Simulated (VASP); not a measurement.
# SnPHO3: interstitial B from one void to a neighbouring one

How hard is this move in SnPHO3: interstitial B from one void to a neighbouring one? Both ends are relaxed first, then a band of images between them. The start is a cell from a database of measured crystal structures.

Calculated with VASP 6.6.1; PBE; plane waves and PAW (Sn, P, O, H), in the first sound run; inputs show where later runs differ.

**1. The host crystal**

Symmetry: Cc, No. 9, monoclinic system. Conventional cell: a = 7.237 Å, b = 12.837 Å, c = 4.805 Å, α = 90.00°, β = 119.25°, γ = 90.00°. Nearest to Sn lie 3 O at 2.16 to 2.21 Å. Nearest to P lie 1 H at 1.41 Å and 3 O at 1.54 to 1.55 Å. Nearest to O lie 1 P at 1.55 Å and 1 Sn at 2.18 Å. O has 1 P at 1.54 Å and 1 Sn at 2.16 Å nearest. Nearest to O lie 1 P at 1.54 Å and 1 Sn at 2.21 Å. Nearest to H lie 1 P at 1.41 Å. Farther neighbours and most contacts between anions are not listed.

As a file:

```xyz
12
Lattice="3.6180 -6.4183 0.0487 3.6180 6.4183 0.0487 -2.4039 0.0000 4.1608" Properties=species:S:1:pos:R:3 pbc="T T T"
Sn    3.0659   -4.6060    2.5215
Sn    4.2678    4.6060    0.4412
P     2.6520    1.8009    1.6512
P     1.4500   -1.8009    3.7316
O     1.5120    2.5159    2.4241
O     2.7140   -2.5159    0.3437
O     3.8566    2.7330    1.4290
O     2.6547   -2.7330    3.5094
O     2.1481    1.0914    0.3759
O     0.9462   -1.0914    2.4563
H     3.1531    0.7781    2.4826
H     4.3551   -0.7781    0.4022
```

**2. Relax the host again, on a new basis**

The volume changed by more than 5 %, so the plane waves of the start no longer fit; a second relaxation removes that error.

The input, INCAR:

```
SYSTEM = SnPHO3
PREC = Normal
ENCUT = 520
EDIFF = 1E-05
NELM = 120
ISMEAR = 0
SIGMA = 0.1
LREAL = Auto
ALGO = Fast
GGA = PE
NBANDS = 40
LORBIT = 11
LWAVE = .FALSE.
LCHARG = .FALSE.
KPAR = 3
LASPH = .TRUE.
IBRION = 2
NSW = 30
ISIF = 3
EDIFFG = -0.03
POTIM = 0.4
```

The input, POSCAR:

```
SnPHO3
1.0
    3.6179593901     -6.4183021579      0.0487249512
    3.6179593901      6.4183021579      0.0487249512
   -2.4038792116      0.0000000000      4.1607604646
Sn P O H
2 2 6 2
Direct
    0.9790208120      0.2613899077      0.5915042516
    0.2613899077      0.9790208120      0.0915042516
    0.3541984577      0.6347870333      0.3852701134
    0.6347870333      0.3541984577      0.8852701134
    0.2034121404      0.5953939609      0.5732513361
    0.5953939609      0.2034121404      0.0732513361
    0.4291864860      0.8549933868      0.3284127063
    0.8549933868      0.4291864860      0.8284127063
    0.2393393598      0.4093808568      0.0827588136
    0.4093808568      0.2393393598      0.5827588136
    0.5684763114      0.6897012870      0.5819327791
    0.6897012870      0.5684763114      0.0819327791
```

The input, KPOINTS:

```
Automatic mesh
0
Gamma
3 3 4
0 0 0
```

PAW data sets: Sn, P, O and H (PBE family, release 64).

The run is started by

```bash
$ mpirun -np 3 vasp_std
```

The program printed:

```text
[banner, memory and clock lines left out]
running    3 mpi-ranks, on    1 nodes
 distrk:  each k-point on    1 cores,    3 groups
 distr:  one band on    1 cores,    1 groups

 POSCAR found type information on POSCAR SnP O H
 POSCAR found :  4 types and      12 ions
 LDA part: xc-table for (Slater+PW92), standard interpolation
 POSCAR, INCAR and KPOINTS ok, starting setup
 FFT: planning ... GRIDC
 FFT: planning ... GRID_SOFT
 FFT: planning ... GRID
 WAVECAR not read
 entering main loop
       N       E                     dE             d eps       ncg     rms          rms(c)
DAV:   1     0.352765542693E+03    0.35277E+03   -0.26441E+04  1120   0.123E+03
DAV:   2    -0.477950447101E+02   -0.40056E+03   -0.38680E+03  1400   0.271E+02
DAV:   3    -0.828139907883E+02   -0.35019E+02   -0.34721E+02  1344   0.870E+01
DAV:   4    -0.834277454955E+02   -0.61375E+00   -0.61217E+00  1464   0.118E+01
DAV:   5    -0.834376618287E+02   -0.99163E-02   -0.99108E-02  1360   0.148E+00    0.290E+01
RMM:   6    -0.734407501566E+02    0.99969E+01   -0.34753E+01  1120   0.251E+01    0.128E+01
RMM:   7    -0.734910010020E+02   -0.50251E-01   -0.34826E+00  1127   0.714E+00    0.611E+00
RMM:   8    -0.734002045641E+02    0.90796E-01   -0.53599E-01  1122   0.374E+00    0.887E-01
RMM:   9    -0.734117897812E+02   -0.11585E-01   -0.15198E-01  1208   0.143E+00    0.387E-01
RMM:  10    -0.734165938383E+02   -0.48041E-02   -0.34122E-02  1181   0.704E-01    0.227E-01
RMM:  11    -0.734168950680E+02   -0.30123E-03   -0.54349E-03  1178   0.326E-01    0.869E-02
RMM:  12    -0.734169384767E+02   -0.43409E-04   -0.15335E-03  1135   0.176E-01    0.323E-02
RMM:  13    -0.734170054585E+02   -0.66982E-04   -0.42172E-04  1209   0.872E-02    0.200E-02
RMM:  14    -0.734170090279E+02   -0.35694E-05   -0.82984E-05  1045   0.375E-02
   1 F= -.73417009E+02 E0= -.73417009E+02  d E =-.734170E+02
 curvature:   0.00 expect dE= 0.000E+00 dE for cont linesearch  0.000E+00
 trial: gam= 0.00000 g(F)=  0.247E-03 g(S)=  0.429E-03 ort = 0.000E+00 (trialstep = 0.100E+01)
 search vector abs. value=  0.675E-03
 bond charge predicted
       N       E                     dE             d eps       ncg     rms          rms(c)
DAV:   1    -0.734185083435E+02   -0.15029E-02   -0.47426E-02  1432   0.124E+00    0.269E-01
RMM:   2    -0.734173292235E+02    0.11791E-02   -0.37414E-03  1120   0.286E-01    0.771E-02
RMM:   3    -0.734173179071E+02    0.11316E-04   -0.50883E-04  1134   0.102E-01    0.286E-02
RMM:   4    -0.734173031277E+02    0.14779E-04   -0.77622E-05  1103   0.399E-02    0.101E-02
RMM:   5    -0.734173034276E+02   -0.29986E-06   -0.25093E-05   814   0.194E-02
   2 F= -.73417303E+02 E0= -.73417303E+02  d E =-.294400E-03
[... from here on, the cycles between the ionic steps are left out ...]
   3 F= -.73417303E+02 E0= -.73417303E+02  d E =-.293946E-03
   4 F= -.73417557E+02 E0= -.73417557E+02  d E =-.253605E-03
   5 F= -.73417618E+02 E0= -.73417618E+02  d E =-.314658E-03
   6 F= -.73417751E+02 E0= -.73417751E+02  d E =-.133124E-03
   7 F= -.73418006E+02 E0= -.73418006E+02  d E =-.388404E-03
   8 F= -.73417934E+02 E0= -.73417934E+02  d E =-.316309E-03
   9 F= -.73418067E+02 E0= -.73418067E+02  d E =-.449207E-03
  10 F= -.73418418E+02 E0= -.73418418E+02  d E =-.351399E-03
  11 F= -.73418496E+02 E0= -.73418496E+02  d E =-.429565E-03
  12 F= -.73418778E+02 E0= -.73418778E+02  d E =-.281950E-03
  13 F= -.73418869E+02 E0= -.73418869E+02  d E =-.372827E-03
 curvature:  -1.39 expect dE=-0.710E-03 dE for cont linesearch -0.143E-05
 trial: gam= 0.50824 g(F)=  0.467E-03 g(S)=  0.429E-04 ort =-0.542E-04 (trialstep = 0.505E+00)
 search vector abs. value=  0.120E-02
 bond charge predicted
       N       E                     dE             d eps       ncg     rms          rms(c)
DAV:   1    -0.734190998827E+02   -0.22506E-03   -0.26230E-02  1216   0.902E-01    0.766E-02
RMM:   2    -0.734190769550E+02    0.22928E-04   -0.65981E-04  1120   0.136E-01    0.246E-02
RMM:   3    -0.734190721109E+02    0.48441E-05   -0.69712E-05  1119   0.463E-02
  14 F= -.73419072E+02 E0= -.73419072E+02  d E =-.202880E-03
 trial-energy change:   -0.000203  1 .order   -0.000207   -0.000244   -0.000171
 step:   1.7021(harm=  1.7021)  dis= 0.00310  next Energy=   -73.419280 (dE=-0.411E-03)
 reached required accuracy - stopping structural energy minimisation
```

Wall time 2.7 min (3 MPI ranks of Intel Xeon Platinum 8259CL at 2.50GHz (Skylake/Cascade Lake), shared host); peak memory 0.83 GiB; 8.1 min of CPU time.

The logs omit lines about the potential files and the build; timing stands in the text.

From OUTCAR (step 2):

```text
ion  position               nearest neighbor table
   1  0.979  0.261  0.592-   8 2.16   5 2.18   9 2.21   3 3.31
   2  0.261  0.979  0.092-   7 2.16   6 2.18  10 2.21   4 3.31
   3  0.354  0.635  0.385-  11 1.41   7 1.54   9 1.54   5 1.55   1 3.31
   4  0.635  0.354  0.885-  12 1.41   8 1.54  10 1.54   6 1.55   2 3.31
   5  0.203  0.595  0.573-   3 1.55   1 2.18
   6  0.595  0.203  0.073-   4 1.55   2 2.18
   7  0.429  0.855  0.328-   3 1.54   2 2.16
   8  0.855  0.429  0.828-   4 1.54   1 2.16
   9  0.239  0.409  0.083-   3 1.54   1 2.21
  10  0.409  0.239  0.583-   4 1.54   2 2.21
  11  0.568  0.690  0.582-   3 1.41
  12  0.690  0.568  0.082-   4 1.41

  LATTYP: Found a base centered monoclinic cell.
 ALAT       =     7.2365749548
 B/A-ratio  =     1.7738508059
 C/A-ratio  =     0.6640246405
 COS(beta)  =    -0.4885540407

 Subroutine GETGRP returns: Found  2 space group operations
 (whereof  1 operations were pure point group operations)

The static configuration has the point symmetry C_1 .
 The point group associated with its full space group is C_1h.

 Found     14 irreducible k-points:

   k-points           NKPTS =     14   k-points in BZ     NKDIM =     14   number of bands    NBANDS=     40

   dimension x,y,z NGX =    42 NGY =   42 NGZ =   28
   dimension x,y,z NGXF=    84 NGYF=   84 NGZF=   56

   ENCUT  =  520.0 eV  38.22 Ry    6.18 a.u.  13.70 13.70  8.93*2*pi/ulx,y,z

   NELECT =      56.0000    total number of electrons

 k-points in reciprocal lattice and weights: Automatic mesh
   0.00000000  0.00000000  0.00000000       0.028
   0.33333333 -0.00000000 -0.00000000       0.111
   0.33333333  0.33333333 -0.00000000       0.056
  -0.33333333  0.33333333  0.00000000       0.056
  -0.00000000 -0.00000000  0.25000000       0.056
   0.33333333 -0.00000000  0.25000000       0.111
  -0.33333333 -0.00000000  0.25000000       0.111
   0.33333333  0.33333333  0.25000000       0.056
  -0.33333333  0.33333333  0.25000000       0.111
[...]
0.33333333  0.33333333  0.50000000       0.056
  -0.33333333  0.33333333  0.50000000       0.056

 average (electrostatic) potential at core
       1 -47.2345       2 -47.2345       3 -88.3779       4 -88.3779       5 -73.7595
       6 -73.7595       7 -73.7579       8 -73.7579       9 -73.6375      10 -73.6375
      11 -35.4107      12 -35.4107

 E-fermi :   1.3166

 k-point     1 :       0.0000    0.0000    0.0000
  band No.  band energies     occupation
    ...
     24      -1.0234      2.00000
     25      -0.7642      2.00000
     26      -0.6085      2.00000
     27       0.0756      2.00000
     28       0.7968      2.00000
     29       4.7769      0.00000
     30       5.6531      0.00000
     31       6.0405      0.00000
     32       6.1605      0.00000
     33       6.3455      0.00000
    ...

 k-point     2 :       0.3333   -0.0000   -0.0000
  band No.  band energies     occupation
    ...
     24      -0.9093      2.00000
     25      -0.8310      2.00000
     26      -0.6452      2.00000
     27       0.0988      2.00000
     28       0.6574      2.00000
     29       5.0141      0.00000
     30       5.5128      0.00000
     31       5.8380      0.00000
     32       6.2166      0.00000
     33       6.5770      0.00000
    ...

 k-point     3 :       0.3333    0.3333   -0.0000
  band No.  band energies     occupation
    ...
     24      -0.9000      2.00000
     25      -0.7449      2.00000
     26      -0.6974      2.00000
     27       0.1515      2.00000
     28       0.4543      2.00000
     29       5.3157      0.00000
     30       5.3313      0.00000
     31       5.6476      0.00000
     32       6.2234      0.00000
     33       6.7559      0.00000
    ...

  Total        0.0515221      0.1086380      0.0781212      0.0000000      0.0000000      0.0467373
  in kB        0.4205690      0.8867995      0.6376940      0.0000000      0.0000000      0.3815116
  external PRESSURE =       0.6483542 kB  Pullay stress =       0.0000000 kB

  energy-cutoff  :      520.00
  volume of cell :      196.28
      direct lattice vectors                 reciprocal lattice vectors
     3.629436920 -6.426487374  0.059265775     0.136479538 -0.077803000  0.078563499
     3.629436920  6.426487374  0.059265775     0.136479538  0.077803000  0.078563499
    -2.399463132  0.000000000  4.168317639    -0.003880974  0.000000000  0.237670886

 POSITION                                       TOTAL-FORCE (eV/Angst)
 -----------------------------------------------------------------------------------
      3.09457     -4.60925      2.54673        -0.011962     -0.022663     -0.003446
      4.29430      4.60925      0.46257        -0.011962      0.022663     -0.003446
      2.66400      1.80017      1.66172        -0.000510     -0.011152      0.022901
      1.46427     -1.80017      3.74588        -0.000510      0.011152      0.022901
      1.52806      2.51117      2.44509         0.020661      0.012117      0.003786
      2.72779     -2.51117      0.36093         0.020661     -0.012117      0.003786
      3.86664      2.73324      1.43506        -0.011423     -0.011856      0.005245
      2.66690     -2.73324      3.51922        -0.011423      0.011856      0.005245
      2.14893      1.09712      0.38749         0.002956      0.008445     -0.001712
      0.94920     -1.09712      2.47165         0.002956     -0.008445     -0.001712
      3.16815      0.77853      2.49307         0.000278     -0.005521     -0.026774
      4.36788     -0.77853      0.40892         0.000278      0.005521     -0.026774
 -----------------------------------------------------------------------------------
    total drift:                               -0.030278      0.000000      0.038021

  FREE ENERGIE OF THE ION-ELECTRON SYSTEM (eV)
  ---------------------------------------------------
  free  energy   TOTEN  =       -73.4190721109 eV

  energy  without entropy=      -73.4190721109  energy(sigma->0) =      -73.41907211

 reached required accuracy - stopping structural energy minimisation

 total charge
# of ion       s       p       d       tot
------------------------------------------
    1        1.585   0.980   0.216   2.780
    2        1.585   0.980   0.216   2.780
    3        0.932   1.502   0.000   2.434
    4        0.932   1.502   0.000   2.434
    5        1.571   3.552   0.000   5.124
    6        1.571   3.552   0.000   5.124
    7        1.568   3.575   0.000   5.144
    8        1.568   3.575   0.000   5.144
    9        1.571   3.558   0.000   5.130
   10        1.571   3.558   0.000   5.130
   11        0.602   0.023   0.000   0.625
   12        0.602   0.023   0.000   0.625
--------------------------------------------------
tot         15.659  26.382   0.432  42.472

[... 3 further parts left out ...]
```

The gap is read on the k-mesh alone, so it is an upper bound where the band edges lie off the mesh. The data set Sn keeps the semicore shell frozen, which is cheaper and a little less accurate. The run keeps the 2 symmetry operations of its start, so it cannot find a distortion of lower symmetry.

The steps of the relaxation:

```
step  energy less that of the first step (eV)  largest force (eV/Å)  pressure (GPa)  volume (Å³)
   1                                   0.0000                0.0375            0.16       194.74
   2                                  -0.0003                0.0480           -0.05       195.10
   3                                  -0.0003                0.0480           -0.05       195.09
   4                                  -0.0005                0.0379           -0.01       195.21
   5                                  -0.0006                0.0540            0.04       195.36
   6                                  -0.0007                0.0554            0.02       195.45
   7                                  -0.0010                0.0559            0.00       195.75
   8                                  -0.0009                0.1076           -0.04       196.34
   9                                  -0.0011                0.0573           -0.01       195.97
  10                                  -0.0014                0.0420           -0.04       196.07
  11                                  -0.0015                0.0612           -0.07       196.16
  12                                  -0.0018                0.0334           -0.01       196.18
  13                                  -0.0019                0.0368            0.05       196.21
  14                                  -0.0021                0.0273            0.06       196.28
```

```
     cell as run  before   after  change
           a (Å)   7.368   7.381  +0.2 %
           b (Å)   7.368   7.381  +0.2 %
           c (Å)   4.805   4.810  +0.1 %
           α (°)  103.88  103.79  -0.1 %
           β (°)  103.88  103.79  -0.1 %
           γ (°)  121.18  121.08  -0.1 %
volume (Å³/atom)   16.23   16.36  +0.8 %
```

The atoms that moved most (Å, as changes of fractional coordinates times the final cell):

```
atom      dx      dy      dz  length
 Sn2   0.012  -0.003   0.008   0.014
 Sn1   0.012   0.003   0.008   0.014
  O6   0.004   0.008   0.008   0.012
  O5   0.004  -0.008   0.008   0.012
  O7  -0.006  -0.003  -0.010   0.012
  O8  -0.006   0.003  -0.010   0.012
  O9  -0.007   0.004   0.004   0.009
 O10  -0.007  -0.004   0.004   0.009
```

Final coordinates:

```cif
data_structure
_symmetry_space_group_name_H-M 'P 1'
_symmetry_Int_Tables_number 1
_cell_length_a 7.3808
_cell_length_b 7.3808
_cell_length_c 4.8096
_cell_angle_alpha 103.790
_cell_angle_beta 103.790
_cell_angle_gamma 121.081
_cell_volume 196.28
loop_
_atom_site_label
_atom_site_type_symbol
_atom_site_fract_x
_atom_site_fract_y
_atom_site_fract_z
_atom_site_occupancy
Sn1 Sn 0.98104 0.26381 0.59327 1
Sn2 Sn 0.26381 0.98104 0.09327 1
P3 P 0.35407 0.63419 0.38460 1
P4 P 0.63419 0.35407 0.88460 1
O5 O 0.20527 0.59602 0.57520 1
O6 O 0.59602 0.20527 0.07520 1
O7 O 0.42781 0.85311 0.32607 1
O8 O 0.85311 0.42781 0.82607 1
O9 O 0.23837 0.40909 0.08376 1
O10 O 0.40909 0.23837 0.58376 1
H11 H 0.56768 0.68882 0.58024 1
H12 H 0.68882 0.56768 0.08024 1
```

A gap read on the k-mesh alone can miss the band edges.

Numbers from this step:

```yaml
electronic_cycles: 65
electrons: 56
free_energy_toten: -73.4191 eV
fermi_energy: 1.317 eV
metallic: no
gap_on_the_k_mesh: 3.883 eV
least_direct_gap_on_the_k_mesh: 3.980 eV
```

The run ended after 14 ionic steps, 0.002 eV below its first step, once forces and stress met EDIFFG = -0.03.

[end of part 1 of 7]

[Lines on the potential files, build, host, timing and source positions are cut from VASP's logs without a mark.]

[Logs are printed without paths, hosts, clocks, repeated set-up lines and the standing remarks that a program may print on its own settings, such as how far it seeks lower states.]

[Hosts, paths, dates, database ids (printed as entryN), source tags and the programs' standing remarks are cut or masked in the printed files.]

[Runs that stopped without an error message from VASP are left out.]
